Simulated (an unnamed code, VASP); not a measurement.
# Si7Mo3S6O14 (amorphous SiO2 against MoS2, 12.1 A) in two plane-wave programs

One calculation is typed for both programs; each brings its own data sets. How far apart do they land? Of the first pair: The structure shown is the start of the unnamed-code relaxation below; VASP solves that cell, so the two are compared at the walk's first step.

Calculated with the unnamed code; plane waves, with VASP 6.6.1 beside it; PBE with D3(BJ).

### 1. Starting point

The cell holds 120 atoms: 12 Mo, 24 S, 28 Si and 56 O. Cell: a = 9.540 Å, b = 11.016 Å, c = 18.874 Å, α = 90.0°, β = 90.0°, γ = 90.0°. It derives from MoS2 (one layer of 2H-MoS2 (a = 3.18 A), 3 x 2 rectangular cells). A slab of one layer of 2H-MoS2 (a = 3.18 A), 3 x 2 rectangular cells. 84 atoms (28 Si, 56 O) packed at random between the slab and its periodic image at 2.2 g/cm^3 (a layer of 12.1 A) and pushed apart as soft spheres. Langevin MD at fixed cell with the MACE-MP-0b2 small potential (Batatia et al., arXiv:2401.00096), steps of 1.5 fs: 0.63 ps at 3200 K with the crystal held, 3200 to 900 K in 1.8 ps with the crystal held, 900 to 300 K in 0.9 ps with its inner planes held; soft walls kept the melt off the sheet. Then all atoms and the cell's height relaxed. The structure's axis is c.

### 2. The unnamed code: relaxation, PBE with D3(BJ)

The unnamed code runs on its default PAW (the set named soft_2) files.

The two programs are compared at the cell with which this relaxation starts, whose forces are those of its first step.

The input, input.yaml:

```yaml
crystal:
  lattice:
    - [9.54, 0.0, 0.0]
    - [0.0, 11.01584, 0.0]
    - [0.0, 0.0, 18.87437]
  atoms:
    - { symbol: Mo, position: [0.98524, 0.00242, 0.12308] }
    - { symbol: S, position: [0.1534, 0.08538, 0.20407] }
    - { symbol: S, position: [0.15005, 0.08761, 0.04011] }
    - { symbol: Mo, position: [0.15265, 0.25415, 0.12291] }
    - { symbol: S, position: [0.98583, 0.33583, 0.20641] }
    - { symbol: S, position: [0.98631, 0.33903, 0.04054] }
    - { symbol: Mo, position: [0.98715, 0.50417, 0.12491] }
    - { symbol: S, position: [0.15377, 0.58728, 0.20877] }
    - { symbol: S, position: [0.15213, 0.58773, 0.04178] }
    - { symbol: Mo, position: [0.15241, 0.75321, 0.12528] }
    - { symbol: S, position: [0.98645, 0.83806, 0.20796] }
    - { symbol: S, position: [0.98662, 0.83505, 0.04132] }
    - { symbol: Mo, position: [0.31782, 0.00276, 0.121] }
    - { symbol: S, position: [0.48528, 0.08782, 0.20122] }
    - { symbol: S, position: [0.48276, 0.08739, 0.03348] }
    - { symbol: Mo, position: [0.48498, 0.25539, 0.1196] }
    - { symbol: S, position: [0.32162, 0.33607, 0.20459] }
    - { symbol: S, position: [0.31617, 0.3407, 0.03928] }
    - { symbol: Mo, position: [0.31922, 0.50486, 0.12404] }
    - { symbol: S, position: [0.48616, 0.58736, 0.20722] }
    - { symbol: S, position: [0.48606, 0.58798, 0.04097] }
    - { symbol: Mo, position: [0.48654, 0.75394, 0.12439] }
    - { symbol: S, position: [0.31973, 0.83966, 0.20668] }
    - { symbol: S, position: [0.31836, 0.8333, 0.04137] }
    - { symbol: Mo, position: [0.65365, 0.00323, 0.12061] }
    - { symbol: S, position: [0.81765, 0.08601, 0.20505] }
    - { symbol: S, position: [0.82152, 0.08716, 0.03968] }
    - { symbol: Mo, position: [0.81979, 0.2535, 0.12268] }
    - { symbol: S, position: [0.65058, 0.33606, 0.20406] }
    - { symbol: S, position: [0.65522, 0.34067, 0.04015] }
[... 84 atom lines left out ...]
    - { symbol: O, position: [0.96503, 0.47097, 0.43093] }
    - { symbol: O, position: [0.2305, 0.05223, 0.73677] }
    - { symbol: O, position: [0.54589, 0.21578, 0.47997] }
    - { symbol: O, position: [0.02987, 0.37846, 0.63714] }
    - { symbol: O, position: [0.68018, 0.66462, 0.54423] }
    - { symbol: O, position: [0.74973, 0.606, 0.40756] }
kpoints:
  mp_grid: { grid: [1, 1, 1] }
hamiltonian:
  xc: pbe
  dispersion: d3bj
scf:
  occupations: { method: fermi_dirac, width: 0.025 }
output:
  forces: true
relax:
  f_tol: 0.08
  max_steps: 90
  cell: { fix: [a, b, alpha, beta, gamma] }
```

The run is started by

```bash
dft run input.yaml --threads 4 --pin off --max-ram 15872MiB --backend cpu --events-out ev --progress --plain --runs-dir out
```

Numbers of over 12 decimals in the logs are rounded to 6 here.

Log:

```text
Engine: dft, aarch64-unknown-linux-gnu
Pseudopotentials: kind: paw
Pseudopotential: Mo, paw, valence charge 14, recommended cutoff 420 eV (normal), Mo.paw
Pseudopotential: S, paw, valence charge 6, recommended cutoff 420 eV (normal), S.paw
Pseudopotential: Si, paw, valence charge 4, recommended cutoff 420 eV (normal), Si.paw
Pseudopotential: O, paw, valence charge 6, recommended cutoff 420 eV (normal), O.paw
Functional definition: PBE
  parameter kappa = 0.804
  parameter beta = 0.066725
  exchange = pbe_x(kappa = kappa, mu = beta*pi^2/3)
  correlation = pbe_c(beta = beta)
Crystal: 120 atoms, lattice volume = 1983.529 Å³
Basis set: ecut = 420 eV, 38789 PW (Γ), exchange–correlation on 128×150×256 points (8 copies of the dense FFT grid, shifted against one another)
Bands: 500, of which v1, the nominal top of the filled ones, is band 380 counted from 1 (379 counted from 0)
Symmetry: 1 space group operations
Space group: P1 (ITA 1), of the structure as read, at distance tolerance 1.3e-4 Å
k-points: 1
Non-local potential: Mo, projectors of the file, l = 0: 3, l = 1: 2, l = 2: 2, l = 3: 1
Non-local potential: S, projectors of the file, l = 0: 2, l = 1: 2, l = 2: 2
Non-local potential: Si, projectors of the file, l = 0: 2, l = 1: 2, l = 2: 2
Non-local potential: O, projectors of the file, l = 0: 2, l = 1: 2, l = 2: 1
PAW form: soft (Blöchl's): semilocal exchange-correlation on the pseudo side does not see the compensation charge
PAW one-centre angular grid: Mo, 590 points (default); XC on 64 Gauss nodes
PAW one-centre angular grid: S, 110 points (default); XC on 64 Gauss nodes
PAW one-centre angular grid: Si, 110 points (default); XC on 64 Gauss nodes
PAW one-centre angular grid: O, 110 points (default); XC on 64 Gauss nodes
Initial density: superposition of atomic densities (neutral atoms: chi_scale 0, normalization atom), corrected by the library's trained network
Initial wavefunctions: pseudopotential atomic-orbital guess
Functional: x = pbe(κ = 0.804, μ = 0.219515), c = pbe(β = 0.066725)
SCF iter   1: F=—  HF=-130820.988661 eV  |F-HF|=—  |Δ(HF+E_count)|=         —  Δρ=1.20e-2  dr2=7.77e0  ethr=1.77e-3  ⟨swp⟩=5.0  Hψ=2153  notcnv=0  defer=83
preconditioner: auto → Resta (q_TF=auto, 2.325 Å⁻¹)  ε∞=3.9  [insulator: Δε(μ)=0.624 eV  Ē_g=12.661 eV  σ=0.025 eV  W_gap=1.00  n_scr=422 (ndim 8)  ℏωp=21.5 eV  f_vac=0.209  D(μ)=0.00/eV (n_scr^D=0)  ε∞_Penn≈3.9]
SCF iter   2: F=—  HF=-130820.846471 eV  |F-HF|=—  |Δ(HF+E_count)|=   1.42e-1  Δρ=2.74e-2  dr2=4.60e1  ethr=1.02e-3  ⟨swp⟩=3.0  Hψ=869  notcnv=0  defer=90  recentre
preconditioner: auto → LDOS  [metal: Δε(μ)=0.029 eV  Ē_g=12.642 eV  σ=0.025 eV  W_gap=0.28  n_scr=422 (ndim 8)  ℏωp=21.5 eV  f_vac=0.209  D(μ)=40.71/eV (n_scr^D=240)  β→1.0]
SCF iter   3: F=—  HF=-130820.128924 eV  |F-HF|=—  |Δ(HF+E_count)|=   7.18e-1  Δρ=9.35e-3  dr2=4.73e0  ethr=1.02e-3  ⟨swp⟩=2.0  Hψ=853  notcnv=0  defer=90
SCF iter   4: F=—  HF=-130819.787667 eV  |F-HF|=—  |Δ(HF+E_count)|=   3.41e-1  Δρ=8.45e-3  dr2=5.70e0  ethr=6.22e-4  ⟨swp⟩=2.0  Hψ=659  notcnv=0  defer=104
SCF iter   5: F=—  HF=-130819.406670 eV  |F-HF|=—  |Δ(HF+E_count)|=   3.81e-1  Δρ=2.98e-3  dr2=5.15e-1  ethr=6.22e-4  ⟨swp⟩=3.0  Hψ=649  notcnv=0  defer=94
SCF iter   6: F=—  HF=-130819.377199 eV  |F-HF|=—  |Δ(HF+E_count)|=   2.95e-2  Δρ=2.55e-3  dr2=2.71e-1  ethr=6.77e-5  ⟨swp⟩=2.0  Hψ=707  notcnv=0  defer=94
SCF iter   7: F=—  HF=-130819.354466 eV  |F-HF|=—  |Δ(HF+E_count)|=   2.27e-2  Δρ=1.80e-3  dr2=2.45e-1  ethr=3.57e-5  ⟨swp⟩=2.0  Hψ=619  notcnv=0  defer=94
SCF iter   8: F=—  HF=-130819.497610 eV  |F-HF|=—  |Δ(HF+E_count)|=   1.43e-1  Δρ=2.12e-2  dr2=1.87e1  ethr=3.22e-5  ⟨swp⟩=2.0  Hψ=678  notcnv=0  defer=94  recentre
SCF iter   9: F=—  HF=-130819.344010 eV  |F-HF|=—  |Δ(HF+E_count)|=   1.54e-1  Δρ=5.25e-4  dr2=1.34e-2  ethr=3.22e-5  ⟨swp⟩=2.0  Hψ=579  notcnv=0  defer=94
SCF iter  10: F=—  HF=-130819.343840 eV  |F-HF|=—  |Δ(HF+E_count)|=   1.70e-4  Δρ=3.94e-4  dr2=5.00e-3  ethr=1.76e-6  ⟨swp⟩=2.0  Hψ=462  notcnv=0  defer=94
SCF iter  11: F=—  HF=-130819.343850 eV  |F-HF|=—  |Δ(HF+E_count)|=   1.02e-5  Δρ=5.45e-4  dr2=1.28e-2  ethr=6.58e-7  ⟨swp⟩=2.0  Hψ=408  notcnv=0  defer=94  recentre
SCF iter  12: F=—  HF=-130819.343707 eV  |F-HF|=—  |Δ(HF+E_count)|=   1.43e-4  Δρ=4.05e-4  dr2=6.67e-3  ethr=6.58e-7  ⟨swp⟩=1.0  Hψ=406  notcnv=0  defer=94
SCF iter  13: F=—  HF=-130819.343579 eV  |F-HF|=—  |Δ(HF+E_count)|=   1.28e-4  Δρ=1.95e-4  dr2=1.52e-3  ethr=6.58e-7  ⟨swp⟩=1.0  Hψ=406  notcnv=0  defer=94
SCF iter  14: F=—  HF=-130819.343564 eV  |F-HF|=—  |Δ(HF+E_count)|=   1.50e-5  Δρ=1.68e-4  dr2=1.18e-3  ethr=2.01e-7  ⟨swp⟩=1.0  Hψ=406  notcnv=0  defer=94
SCF iter  15: F=—  HF=-130819.343566 eV  |F-HF|=—  |Δ(HF+E_count)|=   2.31e-6  Δρ=6.80e-5  dr2=1.78e-4  ethr=1.56e-7  ⟨swp⟩=1.0  Hψ=406  notcnv=0  defer=94
[...]
- { symbol: S, position: [0.439334, 0.086900, 0.211778] }
    - { symbol: S, position: [0.444088, 0.087259, 0.043124] }
    - { symbol: Mo, position: [0.440713, 0.258412, 0.126418] }
    - { symbol: S, position: [0.273895, 0.337226, 0.214448] }
    - { symbol: S, position: [0.272973, 0.338756, 0.039160] }
    - { symbol: Mo, position: [0.272955, 0.504405, 0.127228] }
    - { symbol: S, position: [0.439583, 0.586626, 0.216136] }
    - { symbol: S, position: [0.440870, 0.589051, 0.041028] }
    - { symbol: Mo, position: [0.440885, 0.754612, 0.129536] }
    - { symbol: S, position: [0.272335, 0.837287, 0.216069] }
    - { symbol: S, position: [0.273928, 0.832872, 0.040757] }
    - { symbol: Mo, position: [0.611940, 0.00158386, 0.127907] }
    - { symbol: S, position: [0.777715, 0.085427, 0.214541] }
    - { symbol: S, position: [0.775744, 0.085874, 0.040229] }
    - { symbol: Mo, position: [0.774254, 0.253631, 0.127660] }
    - { symbol: S, position: [0.606464, 0.339837, 0.213470] }
    - { symbol: S, position: [0.609796, 0.342408, 0.041138] }
    - { symbol: Mo, position: [0.608318, 0.506687, 0.128029] }
    - { symbol: S, position: [0.776599, 0.585412, 0.215780] }
    - { symbol: S, position: [0.775805, 0.587556, 0.040658] }
    - { symbol: Mo, position: [0.776637, 0.752685, 0.129352] }
    - { symbol: S, position: [0.609506, 0.836759, 0.216848] }
    - { symbol: S, position: [0.610725, 0.832456, 0.043016] }
    - { symbol: Si, position: [0.962253, 0.110761, 0.794370] }
    - { symbol: Si, position: [0.664574, 0.124741, 0.420421] }
    - { symbol: Si, position: [0.112858, 0.590234, 0.430527] }
    - { symbol: Si, position: [0.233312, 0.035640, 0.830016] }
    - { symbol: Si, position: [0.724890, 0.709713, 0.449895] }
    - { symbol: Si, position: [0.976973, 0.813229, 0.499561] }
    - { symbol: Si, position: [0.567684, 0.012402, 0.710327] }
    - { symbol: Si, position: [0.047790, 0.374082, 0.721471] }
    - { symbol: Si, position: [0.481899, 0.090276, 0.922428] }
    - { symbol: Si, position: [0.823269, 0.471150, 0.424191] }
    - { symbol: Si, position: [0.522779, 0.881880, 0.465712] }
    - { symbol: Si, position: [0.293154, 0.077168, 0.653105] }
    - { symbol: Si, position: [0.680502, 0.208681, 0.826454] }
    - { symbol: Si, position: [0.310191, 0.505133, 0.707500] }
    - { symbol: Si, position: [0.653650, 0.463695, 0.742762] }
    - { symbol: Si, position: [0.375099, 0.522315, 0.538856] }
    - { symbol: Si, position: [0.889028, 0.623597, 0.769445] }
    - { symbol: Si, position: [0.251694, 0.242066, 0.421053] }
    - { symbol: Si, position: [0.760228, 0.921777, 0.597270] }
    - { symbol: Si, position: [1.016231, 0.821146, 0.759732] }
    - { symbol: Si, position: [0.231303, 0.981469, 0.502883] }
    - { symbol: Si, position: [0.675754, 0.400945, 0.567745] }
    - { symbol: Si, position: [0.446044, 0.868770, 0.842514] }
    - { symbol: Si, position: [0.572823, 0.712336, 0.587479] }
    - { symbol: Si, position: [0.835950, 0.174207, 0.536336] }
    - { symbol: Si, position: [0.553890, 0.305040, 0.395208] }
    - { symbol: Si, position: [0.124953, 0.274988, 0.576259] }
    - { symbol: Si, position: [0.471273, 0.670310, 0.748930] }
    - { symbol: O, position: [0.522818, 0.441779, 0.529987] }
    - { symbol: O, position: [1.008870, 0.236773, 0.747434] }
    - { symbol: O, position: [0.194304, 0.318960, 0.499200] }
    - { symbol: O, position: [0.479603, 0.509171, 0.750941] }
    - { symbol: O, position: [0.690648, 0.395401, 0.385081] }
    - { symbol: O, position: [0.243913, 0.212367, 0.630321] }
    - { symbol: O, position: [0.118380, 0.252069, 0.361765] }
    - { symbol: O, position: [0.834853, 0.164408, 0.846418] }
    - { symbol: O, position: [0.207736, 0.415521, 0.752109] }
    - { symbol: O, position: [0.148976, 0.664382, 0.359090] }
    - { symbol: O, position: [0.945870, 0.481698, 0.753259] }
    - { symbol: O, position: [0.915328, 0.721724, 0.701875] }
    - { symbol: O, position: [0.320177, 0.470973, 0.621043] }
    - { symbol: O, position: [0.343067, 0.124924, 0.875835] }
    - { symbol: O, position: [0.273659, 0.112297, 0.471655] }
    - { symbol: O, position: [0.425851, 0.663285, 0.557885] }
    - { symbol: O, position: [0.836189, 0.821366, 0.445698] }
    - { symbol: O, position: [0.082841, 0.081628, 0.857755] }
    - { symbol: O, position: [0.281096, 0.897923, 0.857164] }
    - { symbol: O, position: [0.610425, 0.987117, 0.426818] }
    - { symbol: O, position: [0.389498, 0.337145, 0.396515] }
    - { symbol: O, position: [0.571093, 0.710856, 0.678663] }
    - { symbol: O, position: [0.826482, 0.160369, 0.444041] }
    - { symbol: O, position: [0.592828, 0.197037, 0.904821] }
[...]
- { symbol: O, position: [0.673368, 0.458009, 0.653524] }
    - { symbol: O, position: [0.902132, 0.848971, 0.581636] }
    - { symbol: O, position: [0.993413, 0.473852, 0.415820] }
    - { symbol: O, position: [0.250475, 0.056668, 0.740423] }
    - { symbol: O, position: [0.572781, 0.219934, 0.473033] }
    - { symbol: O, position: [0.051490, 0.379797, 0.629880] }
    - { symbol: O, position: [0.704914, 0.661404, 0.539652] }
    - { symbol: O, position: [0.773067, 0.605074, 0.395448] }
```

Wall time 9.4 min (4 threads of Arm Neoverse V2, shared host); peak memory 2.9 GiB.

In the SCF lines HF is the Harris–Foulkes energy and dr2 the Hartree energy of the density residual, in eV; the loop may stop once dr2 is under the threshold and the program's other checks hold. Hψ counts applications of the Hamiltonian.

### 3. VASP: single point, PBE with D3(BJ), start cell, pair 1

The same cell, functional, mesh and smearing now go to VASP, with its own data sets.

Lines of VASP's logs that name or quote its potential files are left out.

The input, INCAR:

```
SYSTEM = Si7Mo3S6O14
PREC = Accurate
ENCUT = 520
EDIFF = 1E-06
NELM = 120
ISMEAR = -1
SIGMA = 0.025
LREAL = Auto
ALGO = Normal
GGA = PE
IVDW = 12
NBANDS = 464
LASPH = .TRUE.
LORBIT = 11
LWAVE = .FALSE.
LCHARG = .FALSE.
ISIF = 2
GGA_COMPAT = .FALSE.
EFERMI = MIDGAP
NCORE = 4
```

The input, POSCAR:

```
Si7Mo3S6O14
1.0
    9.5400000000      0.0000000000      0.0000000000
    0.0000000000     11.0158400000      0.0000000000
    0.0000000000      0.0000000000     18.8743700000
Mo S Si O
12 24 28 56
Direct
    0.9852410901      0.0024237825      0.1230822539
    0.1526519916      0.2541522026      0.1229074136
    0.9871488470      0.5041739895      0.1249101295
    0.1524109015      0.7532062920      0.1252810028
    0.3178197065      0.0027596624      0.1210000652
    0.4849790356      0.2553867885      0.1196013430
    0.3192243187      0.5048639051      0.1240412263
    0.4865408805      0.7539415968      0.1243909068
    0.6536477987      0.0032317100      0.1206079991
    0.8197903564      0.2534985984      0.1226795914
    0.6526939203      0.5050091505      0.1237975095
    0.8202620545      0.7540505309      0.1247511837
    0.1533962264      0.0853770570      0.2040703875
    0.1500524109      0.0876102049      0.0401125971
    0.9858280922      0.3358255022      0.2064121875
    0.9863102725      0.3390299786      0.0405417505
    0.1537735849      0.5872815872      0.2087698821
    0.1521278826      0.5877264013      0.0417815270
    0.9864465409      0.8380568345      0.2079592590
    0.9866247379      0.8350520705      0.0413205845
    0.4852830189      0.0878189952      0.2012199612
    0.4827568134      0.0873923369      0.0334792631
    0.3216247379      0.3360706038      0.2045896101
    0.3161740042      0.3407003007      0.0392807813
    0.4861635220      0.5873632878      0.2072175124
    0.4860587002      0.5879805807      0.0409709039
    0.3197274633      0.8396636117      0.2066823952
    0.3183647799      0.8333000479      0.0413682682
    0.8176519916      0.0860125056      0.2050505527
    0.8215199161      0.0871563131      0.0396781455
[... 84 atom lines left out ...]
    0.9650314465      0.4709672617      0.4309282906
    0.2305031447      0.0522338741      0.7367716114
    0.5458909853      0.2157801856      0.4799683380
    0.0298742138      0.3784641026      0.6371391469
    0.6801781971      0.6646156807      0.5442300856
    0.7497274633      0.6060000871      0.4075579741
```

The input, KPOINTS:

```
Automatic mesh
0
Gamma
1 1 1
0 0 0
```

Potentials, in the order of the species: Mo_sv, S, Si and O (PBE family, release 64).

The run is started by

```bash
mpirun -np 16 vasp_gam
```

Log:

```text
[banner, memory and clock lines left out]
running   16 mpi-ranks, on    1 nodes
[...]
LDA part: xc-table for (Slater+PW92), standard interpolation
 POSCAR, INCAR and KPOINTS ok, starting setup
[...]
entering main loop
       N       E                     dE             d eps       ncg     rms          rms(c)
DAV:   1     0.791291349998E+04    0.79129E+04   -0.45968E+05  1000   0.160E+03
DAV:   2    -0.264358802479E+03   -0.81773E+04   -0.78836E+04  1112   0.403E+02
DAV:   3    -0.979039921926E+03   -0.71468E+03   -0.70588E+03  1096   0.119E+02
DAV:   4    -0.999542173376E+03   -0.20502E+02   -0.20334E+02  1088   0.209E+01
[...]
DAV:  26    -0.893631739213E+03    0.18603E-04   -0.68297E-05   944   0.102E-02    0.200E-02
DAV:  27    -0.893631737951E+03    0.12625E-05   -0.13580E-05   840   0.526E-03    0.921E-03
DAV:  28    -0.893631738202E+03   -0.25095E-06   -0.33208E-06   800   0.393E-03
   1 F= -.91736022E+03 E0= -.91733985E+03  d E =-.407308E-01
```

From OUTCAR (step 3):

```text
  FREE ENERGIE OF THE ION-ELECTRON SYSTEM (eV)
  ---------------------------------------------------
  free  energy   TOTEN  =      -917.3602173924 eV

  energy  without entropy=     -917.3194865933  energy(sigma->0) =     -917.33985199

[... 1 further part left out ...]
```

This run has no spin polarisation, so a moment on Mo, if there is one, isn't seen.

(Continued in part 2 of 2.)

[Lines on the potential files, build, host, timing and source positions are cut from VASP's logs without a mark.]

[Logs are printed without paths, hosts, clocks, repeated set-up lines and the standing remarks that a program may print on its own settings, such as how far it seeks lower states.]

[Hosts, paths, dates, database ids (printed as entryN), source tags and the programs' standing remarks are cut or masked in the printed files.]

[VASP runs that did not converge can be left out without a line of their own.]
